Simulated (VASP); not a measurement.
# Al₂O₃: convergence, self-consistent run

Al₂O₃, P1 (no. 1), 60 atoms in the cell. PBE; PAW potentials Al, O (PBE set). VASP 6.6.1.

Wanted: energy within 2 meV/atom; forces within 0.01 eV/Å.

What the run is for: forces in a large cell; Accuracy asked: standard; Cell repeated: 2 × 2 × 3.

Caution: the series after EDIFF ran at its loose choice, so their scatter is partly unfinished convergence.

POSCAR:
```
Al2O3
1.0
    6.0349650880      0.0000000000      0.0000000000
   -3.0174825440      5.2264330772      0.0000000000
    0.0000000000      0.0000000000     22.7239080066
Al O
24 36
Direct
    0.0057570000      0.0035020000      0.2393100000
   -0.0020120000      0.0015650000      0.5730490000
    0.0006620000     -0.0007630000      0.9088220000
    0.0005020000      0.5000010000      0.2410630000
   -0.0017780000      0.5019610000      0.5748680000
    0.0025720000      0.4963010000      0.9061300000
    0.4971500000      0.0034000000      0.2421890000
    0.4949390000      0.0003030000      0.5731510000
    0.4953570000     -0.0111440000      0.9069470000
    0.5013570000      0.5001170000      0.2418800000
    0.4983060000      0.4959370000      0.5735670000
    0.4990460000      0.5090800000      0.9087080000
   -0.0060920000     -0.0041260000      0.0900650000
    0.0033350000      0.0034780000      0.4270710000
    0.0092360000     -0.0055660000      0.7589030000
[... 32 lines left out ...]
    0.8266150000      0.6662610000      0.9333320000
    0.1602420000      0.3235920000      0.0660020000
    0.1658040000      0.3358240000      0.3996520000
    0.1679580000      0.3367090000      0.7328390000
    0.1771250000      0.8399890000      0.0657080000
    0.1719050000      0.8344110000      0.3985220000
    0.1646030000      0.8348510000      0.7332600000
    0.6662470000      0.3331580000      0.0681570000
    0.6660470000      0.3225780000      0.4022950000
    0.6643030000      0.3345010000      0.7343680000
    0.6633470000      0.8270980000      0.0652540000
    0.6639950000      0.8305250000      0.3992160000
    0.6676840000      0.8266520000      0.7332330000
```

The series start from Plane-wave cutoff (eV): 460; Projection operators (LREAL): Auto, ROPT -0.00025; Electronic threshold (eV): 1e-5; Parallel layout: defaults; Program: vasp_std; Electronic algorithm: ALGO=Normal; Bands a block (NSIM): NSIM=4. Each series keeps the choices made before it, and each single choice may use up half of a tolerance.

## Plane-wave cutoff (eV)

| Plane-wave cutoff (eV) | Energy less reference (meV/atom) | Forces, largest deviation (eV/Å) | SCF iterations | Time (s) |
|---|---|---|---|---|
| 360 | -28.9 | 0.046 | 15 | 52 |
| 400 | -9.2 | 0.020 | 15 | 53 |
| 460 | 0.6 | 0.011 | 15 | 68 |
| 520 | 2.7 | 0.015 | 15 | 62 |
| 640 (reference) | 0.0 | 0.000 | 15 | 84 |

Chosen: 640; the next looser run is off by more than half of the tolerance, so convergence isn't shown beyond this value.

## Projection operators (LREAL)

| Projection operators (LREAL) | Energy less reference (meV/atom) | Forces, largest deviation (eV/Å) | SCF iterations |
|---|---|---|---|
| Auto, ROPT -0.005 | -9.9 | 0.229 | 15 |
| Auto, ROPT -0.002 | -0.1 | 0.053 | 15 |
| Auto, ROPT -0.001 | 0.0 | 0.052 | 15 |
| Auto, ROPT -0.0005 | 0.1 | 0.011 | 15 |
| Auto, ROPT -0.00025 | 0.1 | 0.011 | 15 |
| Auto, ROPT -0.0001 | -0.2 | 0.003 | 15 |
| False (reference) | 0.0 | 0.000 | 15 |

Chosen: Auto, ROPT -0.0001, the loosest value from which every tighter one stays within half of the tolerance.

## Electronic threshold (eV)

| Electronic threshold (eV) | Energy less reference (meV/atom) | Forces, largest deviation (eV/Å) | SCF iterations | Time (s) |
|---|---|---|---|---|
| 0.001 | 0.0 | 0.009 | 13 | 72 |
| 0.0001 | 0.0 | 0.003 | 14 | 83 |
| 1e-5 | 0.0 | 0.002 | 15 | 88 |
| 1e-6 | 0.0 | 0.001 | 17 | 96 |
| 1e-7 (reference) | 0.0 | 0.000 | 21 | 119 |

Chosen: 0.0001.

## Parallel layout

| Parallel layout | Energy less reference (meV/atom) | Forces, largest deviation (eV/Å) | SCF iterations | Time (s) |
|---|---|---|---|---|
| defaults | 0.0 | 0.000 | 14 | 83 |
| NCORE=2 | 0.0 | 0.000 | 14 | 73 |
| NCORE=4 | 0.0 | 0.000 | 14 | 66 |
| NCORE=8 | 0.0 | 0.000 | 14 | 58 |
| NPAR=2 | 0.0 | 0.000 | 14 | 68 |

Chosen: NCORE=8, the fastest of those that stay within half of the tolerance.

## Program

| Program | Energy less reference (meV/atom) | Forces, largest deviation (eV/Å) | SCF iterations | Time (s) |
|---|---|---|---|---|
| vasp_std | 0.0 | 0.000 | 14 | 58 |
| vasp_gam | 0.0 | 0.000 | 14 | 43 |

Chosen: vasp_std; no other choice that stays within half of the tolerance saves 30 % of the time.

## Electronic algorithm

| Electronic algorithm | Energy less reference (meV/atom) | Forces, largest deviation (eV/Å) | SCF iterations | Time (s) |
|---|---|---|---|---|
| ALGO=Normal | 0.0 | 0.000 | 14 | 58 |
| ALGO=Fast | 0.0 | 0.006 | 14 | 63 |
| ALGO=VeryFast | 0.0 | 0.004 | 20 | 66 |
| ALGO=All ISEARCH=1 | 0.0 | 0.004 | 16 | 59 |

Chosen: ALGO=Normal.

All of these runs have EDIFF = 0.0001, as chosen above, so part of the differences may be unfinished self-consistency.

## Bands a block (NSIM)

| Bands a block (NSIM) | Energy less reference (meV/atom) | Forces, largest deviation (eV/Å) | SCF iterations | Time (s) |
|---|---|---|---|---|
| NSIM=4 | 0.0 | 0.000 | 14 | 58 |
| NSIM=1 | 0.0 | 0.001 | 14 | 68 |
| NSIM=2 | 0.0 | 0.002 | 14 | 68 |
| NSIM=8 | 0.0 | 0.003 | 13 | 55 |
| NSIM=16 | 0.0 | 0.005 | 13 | 59 |

Chosen: NSIM=4.

## All choices together

| Input | Energy less reference (meV/atom) | Forces, largest deviation (eV/Å) | Time (s) |
|---|---|---|---|
| the program's defaults (naive) | -9.1 | 0.178 | 54 |
| chosen settings | -0.2 | 0.004 | 58 |
| reference settings throughout | 0.0 | 0.000 | 138 |

The chosen settings stay within the tolerance of the reference run, but the reference itself isn't shown to be converged in: Plane-wave cutoff (eV).

## The input

INCAR:
```
SYSTEM = Al2O3
  ALGO = Normal
  EDIFF = 1E-4
  EFERMI = MIDGAP
  ENCUT = 640
  GGA = PE
  GGA_COMPAT = .FALSE.
  ISIF = 2
  ISMEAR = 0
  ISYM = 0
  LASPH = .TRUE.
  LCHARG = .FALSE.
  LREAL = Auto
  LWAVE = .FALSE.
  NCORE = 8
  NELM = 120
  NSIM = 4
  PREC = Accurate
  ROPT = -0.0001 -0.0001
  SIGMA = 0.03
```

KPOINTS:
```
k-points
0
Gamma
  1 1 1
```

Commands:
```
cat potpaw_PBE.64/Al/POTCAR potpaw_PBE.64/O/POTCAR > POTCAR
mpirun -np 8 vasp_std > vasp.out
```

Limits: Only the k mesh 1 × 1 × 1 was run, so its error is untested.

The chosen input took VASP 6.6.1 58 s on 8 cores (Intel Xeon Platinum 8488C (Sapphire Rapids)), a shared host.

## An input that fails: Gamma-only program on a mesh of k points

VASP's message: You are using the Gamma-point-only version with more than one k-point or some other non-Gamma k-point.

k mesh: 1 × 1 × 1 becomes 2 × 2 × 2.

Changes against the starting input:
```
- NELM = 120
+ NELM = 51
- vasp_std
+ vasp_gam
(KPOINTS)
-k-points
+Automatic mesh
-  1 1 1
+  2 2 2
+  0 0 0
```
